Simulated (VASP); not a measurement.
# HfCo3B2 in VASP: single point with r2SCAN+U

Aim: the single point of HfCo3B2 with r2SCAN+U.

Everything below comes from runs of VASP 6.6.1. Logs are shortened: lines on timing, memory, paths and dates and some standing lists are left out, and cuts for length are marked.

### 1 The cell of the first run

The typed cell holds 6 atoms: a = 4.808 Å, b = 4.808 Å, c = 3.016 Å, α = 90.00°, β = 90.00°, γ = 60.00°.

### 2 Single point, r2SCAN+U

Contents of POSCAR:

```
HfCo3B2
1.0
    2.4042430000      4.1642690000      0.0000000000
   -2.4042430000      4.1642690000      0.0000000000
    0.0000000000      0.0000000000      3.0162320000
B Co Hf
2 3 1
Direct
    0.3333000000      0.3334000000      0.0000000000
    0.6666000000      0.6667000000      0.0000000000
    0.5000000000      0.5000000000      0.5000000000
    0.5000000000      0.0000000000      0.5000000000
    0.0000000000      0.5000000000      0.5000000000
    0.0000000000      0.0000000000      0.0000000000
```

Contents of INCAR.step1:

```
ALGO = Normal ; EDIFF = 1E-4
ENCUT = 520 ; GGA = PE
ISMEAR = -1 ; LASPH = True
LCHARG = False ; LDAU = True
LDAUJ = 0 0 0 ; LDAUL = -1 2 -1
LDAUTYPE = 2 ; LDAUU = 0 3.69 0
LMAXMIX = 4 ; LREAL = False
LWAVE = True ; NBANDS = 30
NELM = 150 ; PREC = Accurate
SIGMA = 0.0598
```

Contents of INCAR.step2:

```
ALGO = Normal ; EDIFF = 1E-6
ENCUT = 520 ; ISIF = 2
ISMEAR = -1 ; ISTART = 1
LASPH = True ; LCHARG = False
LDAU = True ; LDAUJ = 0 0 0
LDAUL = -1 2 -1 ; LDAUPRINT = 1
LDAUTYPE = 2 ; LDAUU = 0 3.69 0
LMAXMIX = 4 ; LMIXTAU = True
LREAL = False ; LWAVE = False
METAGGA = R2SCAN ; NBANDS = 30
NELM = 150 ; PREC = Accurate
SIGMA = 0.0598
```

Contents of KPOINTS:

```
k-points
0
Gamma
  8 8 11
```

Potentials or basis: VASP PAW PBE potentials, release 64 (B, Co, Hf_pv).

Started as:

```
> cat potpaw_PBE.64/B/POTCAR potpaw_PBE.64/Co/POTCAR potpaw_PBE.64/Hf_pv/POTCAR > POTCAR
> cp INCAR.step1 INCAR
> mpirun -np 1 vasp_std > vasp.out
> cp INCAR.step2 INCAR
> mpirun -np 1 vasp_std > vasp.out
```

OUTCAR:

```text
EDIFF = 1E-6
   ENCUT = 520
   ISIF = 2
   ISMEAR = -1
   ISTART = 1
   LASPH = True
   LREAL = False
   METAGGA = R2SCAN
   NELM = 150
   PREC = Accurate

 ion  position               nearest neighbor table
   1  0.333  0.333  0.000-   3 2.05   3 2.05   5 2.05   5 2.05   4 2.05   4 2.05   6 2.78   6 2.78
                             6 2.78
   2  0.667  0.667  0.000-   3 2.05   3 2.05   4 2.05   4 2.05   5 2.05   5 2.05   6 2.78   6 2.78
                             6 2.78
   3  0.500  0.500  0.500-   1 2.05   2 2.05   1 2.05   2 2.05   4 2.40   5 2.40   4 2.40   5 2.40
                             6 2.84   6 2.84   6 2.84   6 2.84
   4  0.500  0.000  0.500-   2 2.05   2 2.05   1 2.05   1 2.05   3 2.40   3 2.40   5 2.40   5 2.40
                             6 2.84   6 2.84   6 2.84   6 2.84
   5  0.000  0.500  0.500-   1 2.05   1 2.05   2 2.05   2 2.05   3 2.40   3 2.40   4 2.40   4 2.40
                             6 2.84   6 2.84   6 2.84   6 2.84
   6  0.000  0.000  0.000-   2 2.78   1 2.78   2 2.78   1 2.78   2 2.78   1 2.78   4 2.84   5 2.84
                             4 2.84   5 2.84   5 2.84   5 2.84   4 2.84   4 2.84   3 2.84   3 2.84

  LATTYP: Found a hexagonal cell.
 ALAT       =     4.8084842422
 C/A-ratio  =     0.6272729301

  Lattice vectors:

 A1 = (   2.4042430000,  -4.1642690000,   0.0000000000)
 A2 = (   2.4042430000,   4.1642690000,   0.0000000000)
 A3 = (   0.0000000000,   0.0000000000,   3.0162320000)

Analysis of symmetry for initial positions (statically):
=====================================================================
 Subroutine PRICEL returns:
 Original cell was already a primitive cell.

 Routine SETGRP: Setting up the symmetry group for a
 hexagonal supercell.

 Subroutine GETGRP returns: Found  4 space group operations
 (whereof  4 operations were pure point group operations)
 out of a pool of 24 trial point group operations.

The static configuration has the point symmetry C_2v.

Analysis of symmetry for dynamics (positions and initial velocities):
=====================================================================
 Subroutine PRICEL returns:
 Original cell was already a primitive cell.
[... 155 lines left out ...]
   NGX = 17   NGY = 17   NGZ = 11

atom =   3  type =  2  l = 2

 onsite density matrix

spin component  1
[... 83 lines left out ...]
  o =  0.6312  v =  0.5001 -0.0000  0.0000 -0.0000 -0.8660  0.0000  0.0000  0.0000  0.0000  0.0000      0.0000  0.0000  0.0000  0.0000  0.0000  0.0000  0.0000  0.0000  0.0000  0.0000
  o =  0.6312  v =  0.0000  0.0000  0.0000  0.0000  0.0000  0.5001 -0.0000  0.0000 -0.0000 -0.8660      0.0000  0.0000  0.0000  0.0000  0.0000  0.0000  0.0000  0.0000  0.0000  0.0000
  o =  0.6983  v =  0.0000  0.0000  0.0000  0.0000  0.0000 -0.0841 -0.0000 -0.9953 -0.0000 -0.0486      0.0000  0.0000  0.0000  0.0000  0.0000  0.0000  0.0000  0.0000  0.0000  0.0000
  o =  0.6983  v = -0.0841 -0.0000 -0.9953 -0.0000 -0.0486  0.0000  0.0000  0.0000  0.0000  0.0000      0.0000  0.0000  0.0000  0.0000  0.0000  0.0000  0.0000  0.0000  0.0000  0.0000
  o =  0.7821  v = -0.0000 -0.5002  0.0000 -0.8659  0.0000  0.0000  0.0000  0.0000  0.0000  0.0000      0.0000  0.0000  0.0000  0.0000  0.0000  0.0000  0.0000  0.0000  0.0000  0.0000
  o =  0.7821  v =  0.0000  0.0000  0.0000  0.0000  0.0000 -0.0000 -0.5002  0.0000 -0.8659  0.0000      0.0000  0.0000  0.0000  0.0000  0.0000  0.0000  0.0000  0.0000  0.0000  0.0000
  o =  0.8551  v =  0.0000  0.8659 -0.0000 -0.5002  0.0000  0.0000  0.0000  0.0000  0.0000  0.0000      0.0000  0.0000  0.0000  0.0000  0.0000  0.0000  0.0000  0.0000  0.0000  0.0000
  o =  0.8551  v =  0.0000  0.0000  0.0000  0.0000  0.0000  0.0000  0.8659 -0.0000 -0.5002  0.0000      0.0000  0.0000  0.0000  0.0000  0.0000  0.0000  0.0000  0.0000  0.0000  0.0000
  o =  0.8564  v =  0.0000  0.0000  0.0000  0.0000  0.0000 -0.8619  0.0000  0.0972 -0.0000 -0.4977      0.0000  0.0000  0.0000  0.0000  0.0000  0.0000  0.0000  0.0000  0.0000  0.0000
  o =  0.8564  v = -0.8619  0.0000  0.0972 -0.0000 -0.4977  0.0000  0.0000  0.0000  0.0000  0.0000      0.0000  0.0000  0.0000  0.0000  0.0000  0.0000  0.0000  0.0000  0.0000  0.0000

 number of electron      43.0000000 magnetization

 Free energy of the ion-electron system (eV)
  ---------------------------------------------------
  ext. energy  EPLUGINS =         0.00000000
  ---------------------------------------------------
  free energy    TOTEN  =       -92.71503262 eV

  energy without entropy =      -92.69443622  energy(sigma->0) =      -92.70473442

 E-fermi :   8.9337     XC(G=0): -14.2878

 val. band max:        8.9308797982   @ k =   0.2500   0.2500   0.3636
 cond. band min:       8.9472571049   @ k =  -0.1250   0.2500   0.3636
 fundamental gap:      0.0163773067
 Fermi energy:         8.9337023317

 k-point     1 :       0.0000    0.0000    0.0000
  band No.  band energies     occupation
      1     -23.1725      2.00000
      2     -23.1725      2.00000
      3     -22.8730      2.00000
      4      -3.2108      2.00000
      5       2.5385      2.00000
      6       2.5391      2.00000
[... 781 lines left out ...]
     29      15.6558      0.00000
     30      15.6857      0.00000

 [... further k-points ...]

------------------------ aborting loop because EDIFF is reached ----------------------------------------

  FORCE on cell =-STRESS in cart. coord.  units (eV):
  Direction    XX          YY          ZZ          XY          YZ          ZX
  --------------------------------------------------------------------------------------
  -------------------------------------------------------------------------------------
  Total       -2.7388228     -2.7391173     -4.2145129      0.0000000      0.0000000      0.0000000
  in kB      -72.6545210    -72.6623339   -111.8011045      0.0000000      0.0000000      0.0000000
  external PRESSURE =     -85.7059865 kB  Pullay stress =       0.0000000 kB

 VOLUME and BASIS-vectors are now :
 -----------------------------------------------------------------------------
  energy-cutoff  :      520.00
  volume of cell :       60.40
      direct lattice vectors                 reciprocal lattice vectors
     2.404243000  4.164269000  0.000000000     0.207965667  0.120069093  0.000000000
    -2.404243000  4.164269000  0.000000000    -0.207965667  0.120069093  0.000000000
     0.000000000  0.000000000  3.016232000     0.000000000  0.000000000  0.331539484

 POSITION                                       TOTAL-FORCE (eV/Angst)
 -----------------------------------------------------------------------------------
     -0.00024      2.77632      0.00000         0.001315     -0.001375      0.000000
     -0.00024      5.55222      0.00000         0.001315      0.001375      0.000000
      0.00000      4.16427      1.50812        -0.000217      0.000000      0.000000
      1.20212      2.08213      1.50812        -0.000931      0.000413      0.000000
     -1.20212      2.08213      1.50812        -0.000931     -0.000413      0.000000
      0.00000      0.00000      0.00000        -0.000550      0.000000      0.000000
 -----------------------------------------------------------------------------------
    total drift:                                0.000007      0.000000      0.000000

  FREE ENERGIE OF THE ION-ELECTRON SYSTEM (eV)
  ---------------------------------------------------
  free  energy   TOTEN  =       -92.7150326205 eV

  energy  without entropy=      -92.6944362185  energy(sigma->0) =      -92.70473442
```

OSZICAR.step1:

```text
N       E                     dE             d eps       ncg     rms          rms(c)
DAV:   1     0.313902908985E+03    0.31390E+03   -0.19492E+04  7560   0.169E+03
DAV:   2    -0.180012568997E+02   -0.33190E+03   -0.31773E+03  7614   0.387E+02
DAV:   3    -0.436722777965E+02   -0.25671E+02   -0.24613E+02  8644   0.122E+02
DAV:   4    -0.446249623716E+02   -0.95268E+00   -0.94602E+00  9338   0.219E+01
DAV:   5    -0.446590697964E+02   -0.34107E-01   -0.34081E-01  9490   0.395E+00    0.588E+01
DAV:   6    -0.467467804032E+02   -0.20877E+01   -0.72421E+01  9920   0.117E+02    0.254E+01
DAV:   7    -0.408776282506E+02    0.58692E+01   -0.85016E+01  9700   0.109E+02    0.372E+01
DAV:   8    -0.385122696318E+02    0.23654E+01   -0.75086E+00 11020   0.268E+01    0.235E+01
DAV:   9    -0.380387535972E+02    0.47352E+00   -0.15399E+00 10852   0.147E+01    0.395E+00
DAV:  10    -0.381462776551E+02   -0.10752E+00   -0.71573E-01 11830   0.147E+01    0.490E+00
DAV:  11    -0.380292613547E+02    0.11702E+00   -0.46659E-01 11486   0.120E+01    0.246E+00
DAV:  12    -0.380310548425E+02   -0.17935E-02   -0.15008E-02  8824   0.888E-01    0.167E+00
DAV:  13    -0.380338323532E+02   -0.27775E-02   -0.13964E-02 10910   0.111E+00    0.301E-01
DAV:  14    -0.380337402352E+02    0.92118E-04   -0.19851E-03  9492   0.577E-01    0.196E-01
DAV:  15    -0.380339703473E+02   -0.23011E-03   -0.49085E-04  6064   0.301E-01    0.833E-02
DAV:  16    -0.380339883819E+02   -0.18035E-04   -0.13165E-04  4332   0.133E-01
   1 F= -.38033988E+02 E0= -.38022064E+02  d E =-.238482E-01
```

Wall time 20 min (1 thread of Intel Xeon 8259CL, shared host); peak memory 0.35 GiB.

What came out:

| Quantity | Value |
| --- | --- |
| Free energy | -92.7150 eV |
| Pressure | -8.6 GPa |
| Band gap on the k mesh | zero (an odd number of electrons rules out a gap without spin polarisation) |

Eigenvalues of the final occupation matrices:
| site | spin | trace | eigenvalues |
| --- | --- | --- | --- |
| site 3 d | 1 | 3.82 | 0.63 0.70 0.78 0.86 0.86 |
| site 3 d | 2 | 3.82 | 0.63 0.70 0.78 0.86 0.86 |
| site 4 d | 1 | 3.82 | 0.63 0.70 0.78 0.86 0.86 |
| site 4 d | 2 | 3.82 | 0.63 0.70 0.78 0.86 0.86 |
| site 5 d | 1 | 3.82 | 0.63 0.70 0.78 0.86 0.86 |
| site 5 d | 2 | 3.82 | 0.63 0.70 0.78 0.86 0.86 |

Caveat: the cell stands under tension; the PAW data sets were made with another functional, which shifts forces and pressure a little; spin-orbit coupling is left out, which moves the levels of the heavy elements; the run has no spin polarisation; U without spin polarisation on a metal has little footing; the U is typed as a test and isn't derived for this compound.
